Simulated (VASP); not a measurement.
# LuRu3C (Pm-3m) in VASP: further runs

The runs below take LuRu3C through single point, with LDA.

All numbers are computed with VASP 6.6.1; they aren't measurements. Logs are shortened: lines on timing, memory, paths and dates and some standing lists are left out, and cuts for length are marked.

### 1 The cell of the first run

Symmetry: Pm-3m, No. 221, cubic system. Conventional cell: a = 4.102 Å, b = 4.102 Å, c = 4.102 Å, α = 90.00°, β = 90.00°, γ = 90.00°. Within 3.8 Å of Lu (site symmetry m-3m) lie 12 Ru at 2.90 Å and 8 C at 3.55 Å. Ru (site symmetry 4/mmm) has 2 C at 2.05 Å within 2.7 Å. Within 2.7 Å of C (site symmetry m-3m) lie 6 Ru at 2.05 Å.

### 2 Single point, LDA

INCAR reads:

```
PREC = Accurate
ENCUT = 600
EDIFF = 1E-6
ISMEAR = 0
SIGMA = 0.1
LREAL = F
LASPH = T
NELM = 120
ALGO = Normal
ISIF = 2
LWAVE = F
LCHARG = F
GGA = CA
NBANDS = 44
GGA_COMPAT = F
```

KPOINTS reads:

```
regular mesh
0
Gamma
  5 5 5
```

POSCAR reads:

```
LuRu3C
1.0
    4.1024540000      0.0000000000      0.0000000000
    0.0000000000      4.1024540000      0.0000000000
    0.0000000000      0.0000000000      4.1024540000
Lu Ru C
1 3 1
Direct
    0.5000000000      0.5000000000      0.5000000000
    0.5000000000      0.0000000000      0.0000000000
    0.0000000000      0.5000000000      0.0000000000
    0.0000000000      0.0000000000      0.5000000000
    0.0000000000      0.0000000000      0.0000000000
```

Potentials or basis: VASP PAW PBE potentials, release 64 (Lu, Ru_pv, C).

Command:

```sh
cat potpaw_PBE.64/Lu/POTCAR potpaw_PBE.64/Ru_pv/POTCAR potpaw_PBE.64/C/POTCAR > POTCAR
mpirun -np 1 vasp_std > vasp.out
```

OUTCAR:

```text
PREC = Accurate
   ENCUT = 600
   EDIFF = 1E-6
   ISMEAR = 0
   LREAL = F
   LASPH = T
   NELM = 120
   ISIF = 2
   GGA = CA

 ion  position               nearest neighbor table
   1  0.500  0.500  0.500-   2 2.90   3 2.90   4 2.90   2 2.90   3 2.90   2 2.90   4 2.90   2 2.90
                             3 2.90   4 2.90   3 2.90   4 2.90
   2  0.500  0.000  0.000-   5 2.05   5 2.05   4 2.90   1 2.90   1 2.90   4 2.90   1 2.90   3 2.90
                             1 2.90   3 2.90   4 2.90   3 2.90   4 2.90   3 2.90
   3  0.000  0.500  0.000-   5 2.05   5 2.05   4 2.90   1 2.90   1 2.90   4 2.90   2 2.90   4 2.90
                             2 2.90   4 2.90   1 2.90   2 2.90   1 2.90   2 2.90
   4  0.000  0.000  0.500-   5 2.05   5 2.05   3 2.90   1 2.90   2 2.90   3 2.90   2 2.90   1 2.90
                             3 2.90   3 2.90   1 2.90   2 2.90   2 2.90   1 2.90
   5  0.000  0.000  0.000-   2 2.05   3 2.05   4 2.05   4 2.05   3 2.05   2 2.05

  LATTYP: Found a simple cubic cell.
 ALAT       =     4.1024540000

  Lattice vectors:

 A1 = (   4.1024540000,   0.0000000000,   0.0000000000)
 A2 = (   0.0000000000,   4.1024540000,   0.0000000000)
 A3 = (   0.0000000000,   0.0000000000,   4.1024540000)

Analysis of symmetry for initial positions (statically):
=====================================================================
 Subroutine PRICEL returns:
 Original cell was already a primitive cell.

 Routine SETGRP: Setting up the symmetry group for a
 simple cubic supercell.

 Subroutine GETGRP returns: Found 48 space group operations
 (whereof 48 operations were pure point group operations)
 out of a pool of 48 trial point group operations.

The static configuration has the point symmetry O_h .

Analysis of symmetry for dynamics (positions and initial velocities):
=====================================================================
 Subroutine PRICEL returns:
 Original cell was already a primitive cell.

 Routine SETGRP: Setting up the symmetry group for a
 simple cubic supercell.

 Subroutine GETGRP returns: Found 48 space group operations
 (whereof 48 operations were pure point group operations)
 out of a pool of 48 trial point group operations.

The dynamic configuration has the point symmetry O_h .

 Subroutine INISYM returns: Found 48 space group operations
 (whereof 48 operations are pure point group operations),
 and found     1 'primitive' translations

----------------------------------------------------------------------------------------

                                     Primitive cell

  volume of cell :      69.0448

  direct lattice vectors                    reciprocal lattice vectors
     4.102454000  0.000000000  0.000000000     0.243756542  0.000000000  0.000000000
     0.000000000  4.102454000  0.000000000     0.000000000  0.243756542  0.000000000
     0.000000000  0.000000000  4.102454000     0.000000000  0.000000000  0.243756542

  length of vectors
     4.102454000  4.102454000  4.102454000     0.243756542  0.243756542  0.243756542

  position of ions in fractional coordinates (direct lattice)
     0.500000000  0.500000000  0.500000000
     0.500000000  0.000000000  0.000000000
     0.000000000  0.500000000  0.000000000
     0.000000000  0.000000000  0.500000000
     0.000000000  0.000000000  0.000000000

  ion indices of the primitive-cell ions
   primitive index   ion index
                 1           1
                 2           2
                 3           3
                 4           4
                 5           5

----------------------------------------------------------------------------------------

 KPOINTS: regular mesh

Automatic generation of k-mesh.
 Grid dimensions read from file:
 generate k-points for:    5    5    5

 Generating k-lattice:

  Cartesian coordinates                     Fractional coordinates (reciprocal lattice)
     0.048751308  0.000000000  0.000000000     0.200000000  0.000000000  0.000000000
     0.000000000  0.048751308  0.000000000     0.000000000  0.200000000  0.000000000
     0.000000000  0.000000000  0.048751308     0.000000000  0.000000000  0.200000000

  Length of vectors
     0.048751308  0.048751308  0.048751308

  Shift w.r.t. Gamma in fractional coordinates (k-lattice)
     0.000000000  0.000000000  0.000000000

 Subroutine IBZKPT returns following result:
 ===========================================

 Found     10 irreducible k-points:

 Following reciprocal coordinates:
            Coordinates               Weight
  0.000000  0.000000  0.000000      1.000000
  0.200000  0.000000  0.000000      6.000000
  0.400000  0.000000  0.000000      6.000000
  0.200000  0.200000  0.000000     12.000000
  0.400000  0.200000  0.000000     24.000000
  0.400000  0.400000  0.000000     12.000000
  0.200000  0.200000  0.200000      8.000000
  0.400000  0.200000  0.200000     24.000000
  0.400000  0.400000  0.200000     24.000000
  0.400000  0.400000  0.400000      8.000000
   k-points           NKPTS =     10   k-points in BZ     NKDIM =     10   number of bands    NBANDS=     44
   number of dos      NEDOS =    301   number of ions     NIONS =      5
   total plane-waves  NPLWV =  46656
   dimension x,y,z NGX =    36 NGY =   36 NGZ =   36
   dimension x,y,z NGXF=    72 NGYF=   72 NGZF=   72
   ions per type =               1   3   1
   NGX,Y,Z   is equivalent  to a cutoff of  14.59, 14.59, 14.59 a.u.
   NGXF,Y,Z  is equivalent  to a cutoff of  29.18, 29.18, 29.18 a.u.
 SYSTEM =  unknown system
   PREC   = accura    normal or accurate (medium, high low for compatibility)
   ISTART =      0    job   : 0-new  1-cont  2-samecut
   ICHARG =      2    charge: 1-file 2-atom 10-const
   ISPIN  =      1    spin polarized calculation?
   LNONCOLLINEAR =      F non collinear calculations
   LSORBIT =      F    spin-orbit coupling
   LASPH  =      T    aspherical Exc in radial PAW
   ENCUT  =  600.0 eV  44.10 Ry    6.64 a.u.   8.19  8.19  8.19*2*pi/ulx,y,z
   NELM   =    120;   NELMIN=  2; NELMDL= -5     # of ELM steps
   EDIFF  = 0.1E-05   stopping-criterion for ELM
   LREAL  =      F    real-space projection
   EDIFFG = 0.1E-04   stopping-criterion for IOM
   NSW    =      0    number of steps for IOM
   IBRION =     -1    ionic relax: 0-MD 1-quasi-New 2-CG
   NFREE  =      0    steps in history (QN), initial steepest desc. (CG)
   ISIF   =      2    stress and relaxation
   ISYM   =      2    0-nonsym 1-usesym 2-fastsym
   POTIM  = 0.5000    time-step for ionic-motion
   TEBEG  =    0.0;   TEEND  =   0.0 temperature during run
   PSTRESS=    0.0 pullay stress
   NELECT =      71.0000    total number of electrons
   NUPDOWN=      -1.0000    fix difference up-down
   EMIN   =  10.00;   EMAX   =-10.00  energy-range for DOS
   EFERMI =   0.00;   METHOD = LEGACY
   ISMEAR =     0;   SIGMA  =   0.10  broadening in eV -4-tet -1-fermi 0-gaus
   EFERMI_NEDOS =   21; number of points for ismear=-14 and -15
   IALGO  =     38    algorithm
   IMIX   =      4    mixing-type and parameters
     AMIX     =   0.40;   BMIX     =  1.00
     AMIX_MAG =   1.60;   BMIX_MAG =  1.00
  volume/ion in A,a.u.               =      13.81        93.19
  Fermi-wavevector in a.u.,A,eV,Ry     =   1.652408  3.122598 37.150047  2.730451
  Thomas-Fermi vector in A             =   2.741022
   LORBIT       =      0    0 simple, 1 ext, 2 COOP (PROOUT), +10 PAW based schemes
   GGA     = CA    functional components
   LHFCALC =     F    Hartree Fock is set to
   AEXX    =    0.0000 exact exchange contribution
   IVDW    =     0    specifies the selected vdW correction
   LEPSILON=     F    determine dielectric tensor
   LRPA    =     F    only Hartree local field effects (RPA)
 non-spin polarized calculation
 Gauss-broadening in eV      SIGMA  =   0.10
  energy-cutoff  :      600.00
  volume of cell :       69.04
 maximum number of plane-waves:      2325
 NGX is ok and might be reduce to    36
   NGX = 17   NGY = 17   NGZ = 17

 number of electron      71.0000023 magnetization

 Free energy of the ion-electron system (eV)
  ---------------------------------------------------
  ext. energy  EPLUGINS =         0.00000000
  ---------------------------------------------------
  free energy    TOTEN  =       -48.71087366 eV

  energy without entropy =      -48.69145767  energy(sigma->0) =      -48.70116567

 E-fermi :   8.4815     XC(G=0): -13.6456

 val. band max:        8.4190451763   @ k =   0.4000   0.4000   0.4000
 cond. band min:       8.5216783204   @ k =   0.4000   0.4000   0.0000
 fundamental gap:      0.1026331441
 Fermi energy:         8.4814829355

 k-point     1 :       0.0000    0.0000    0.0000
  band No.  band energies     occupation
      1     -45.7999      2.00000
      2     -34.0442      2.00000
      3     -34.0442      2.00000
      4     -34.0442      2.00000
      5     -33.4333      2.00000
      6     -33.4333      2.00000
[... 36 lines left out ...]
     43      15.2201      0.00000
     44      15.2201      0.00000

 k-point     2 :       0.2000    0.0000    0.0000
  band No.  band energies     occupation
      1     -45.7999      2.00000
      2     -34.0346      2.00000
      3     -34.0346      2.00000
      4     -34.0271      2.00000
      5     -33.4524      2.00000
      6     -33.4433      2.00000
[... 36 lines left out ...]
     43      13.6189      0.00000
     44      14.5770      0.00000

 k-point     3 :       0.4000    0.0000    0.0000
  band No.  band energies     occupation
      1     -45.8001      2.00000
      2     -34.0184      2.00000
      3     -34.0184      2.00000
      4     -33.9969      2.00000
      5     -33.4863      2.00000
      6     -33.4603      2.00000
[... 36 lines left out ...]
     43      13.1937      0.00000
     44      14.6577      0.00000

 k-point     4 :       0.2000    0.2000    0.0000
  band No.  band energies     occupation
      1     -45.7999      2.00000
      2     -34.0790      2.00000
      3     -34.0251      2.00000
      4     -33.9620      2.00000
      5     -33.5024      2.00000
      6     -33.4441      2.00000
[... 36 lines left out ...]
     43      13.7755      0.00000
     44      14.5174      0.00000

 k-point     5 :       0.4000    0.2000    0.0000
  band No.  band energies     occupation
      1     -45.7998      2.00000
      2     -34.0994      2.00000
      3     -34.0089      2.00000
      4     -33.9052      2.00000
      5     -33.5463      2.00000
      6     -33.4634      2.00000
[... 36 lines left out ...]
     43      13.6951      0.00000
     44      14.1909      0.00000

 k-point     6 :       0.4000    0.4000    0.0000
  band No.  band energies     occupation
      1     -45.7994      2.00000
      2     -34.1519      2.00000
      3     -33.9928      2.00000
      4     -33.8330      2.00000
      5     -33.5965      2.00000
      6     -33.4648      2.00000
[... 36 lines left out ...]
     43      12.8022      0.00000
     44      13.8277      0.00000

 k-point     7 :       0.2000    0.2000    0.2000
  band No.  band energies     occupation
      1     -45.7997      2.00000
      2     -34.1320      2.00000
      3     -33.9547      2.00000
      4     -33.9547      2.00000
      5     -33.5083      2.00000
      6     -33.4987      2.00000
[... 36 lines left out ...]
     43      14.2264      0.00000
     44      14.2264      0.00000

 k-point     8 :       0.4000    0.2000    0.2000
  band No.  band energies     occupation
      1     -45.7995      2.00000
      2     -34.1699      2.00000
      3     -33.9421      2.00000
      4     -33.8867      2.00000
      5     -33.5525      2.00000
      6     -33.5392      2.00000
[... 36 lines left out ...]
     43      13.5457      0.00000
     44      14.2919      0.00000

 k-point     9 :       0.4000    0.4000    0.2000
  band No.  band energies     occupation
      1     -45.7989      2.00000
      2     -34.2301      2.00000
      3     -33.9108      2.00000
      4     -33.8316      2.00000
      5     -33.5986      2.00000
      6     -33.5477      2.00000
[... 36 lines left out ...]
     43      14.2387      0.00000
     44      14.5442      0.00000

 k-point    10 :       0.4000    0.4000    0.4000
  band No.  band energies     occupation
      1     -45.7980      2.00000
      2     -34.3053      2.00000
      3     -33.8290      2.00000
      4     -33.8290      2.00000
      5     -33.6032      2.00000
      6     -33.6009      2.00000
[... 36 lines left out ...]
     43      15.4064      0.00000
     44      15.4064      0.00000

------------------------ aborting loop because EDIFF is reached ----------------------------------------

  FORCE on cell =-STRESS in cart. coord.  units (eV):
  Direction    XX          YY          ZZ          XY          YZ          ZX
  --------------------------------------------------------------------------------------
  -------------------------------------------------------------------------------------
  Total       -3.4812219     -3.4812219     -3.4812219      0.0000000      0.0000000      0.0000000
  in kB      -80.7813535    -80.7813535    -80.7813535      0.0000000      0.0000000      0.0000000
  external PRESSURE =     -80.7813535 kB  Pullay stress =       0.0000000 kB

 VOLUME and BASIS-vectors are now :
 -----------------------------------------------------------------------------
  energy-cutoff  :      600.00
  volume of cell :       69.04
      direct lattice vectors                 reciprocal lattice vectors
     4.102454000  0.000000000  0.000000000     0.243756542  0.000000000  0.000000000
     0.000000000  4.102454000  0.000000000     0.000000000  0.243756542  0.000000000
     0.000000000  0.000000000  4.102454000     0.000000000  0.000000000  0.243756542

 POSITION                                       TOTAL-FORCE (eV/Angst)
 -----------------------------------------------------------------------------------
      2.05123      2.05123      2.05123         0.000000      0.000000      0.000000
      2.05123      0.00000      0.00000         0.000000      0.000000      0.000000
      0.00000      2.05123      0.00000         0.000000      0.000000      0.000000
      0.00000      0.00000      2.05123         0.000000      0.000000      0.000000
      0.00000      0.00000      0.00000         0.000000      0.000000      0.000000
 -----------------------------------------------------------------------------------
    total drift:                                0.000000      0.000000      0.000000

  FREE ENERGIE OF THE ION-ELECTRON SYSTEM (eV)
  ---------------------------------------------------
  free  energy   TOTEN  =       -48.7108736624 eV

  energy  without entropy=      -48.6914576690  energy(sigma->0) =      -48.70116567
```

Wall time 93 s (1 thread of Intel Xeon 8481C, shared host); peak memory 0.2 GiB.

What came out:

| Property | Result |
| --- | --- |
| Free energy | -48.7109 eV |
| Pressure | -8.1 GPa |
| Band gap on the k mesh | zero (an odd number of electrons rules out a gap without spin polarisation) |

Caveat: the cell stands under tension; the PAW data sets were made with another functional, which shifts forces and pressure a little; spin-orbit coupling is left out, which moves the levels of the heavy elements.

(Continued in part 2 of 2.)

The gap in the log of VASP goes by the Fermi energy; the results here count the filled bands.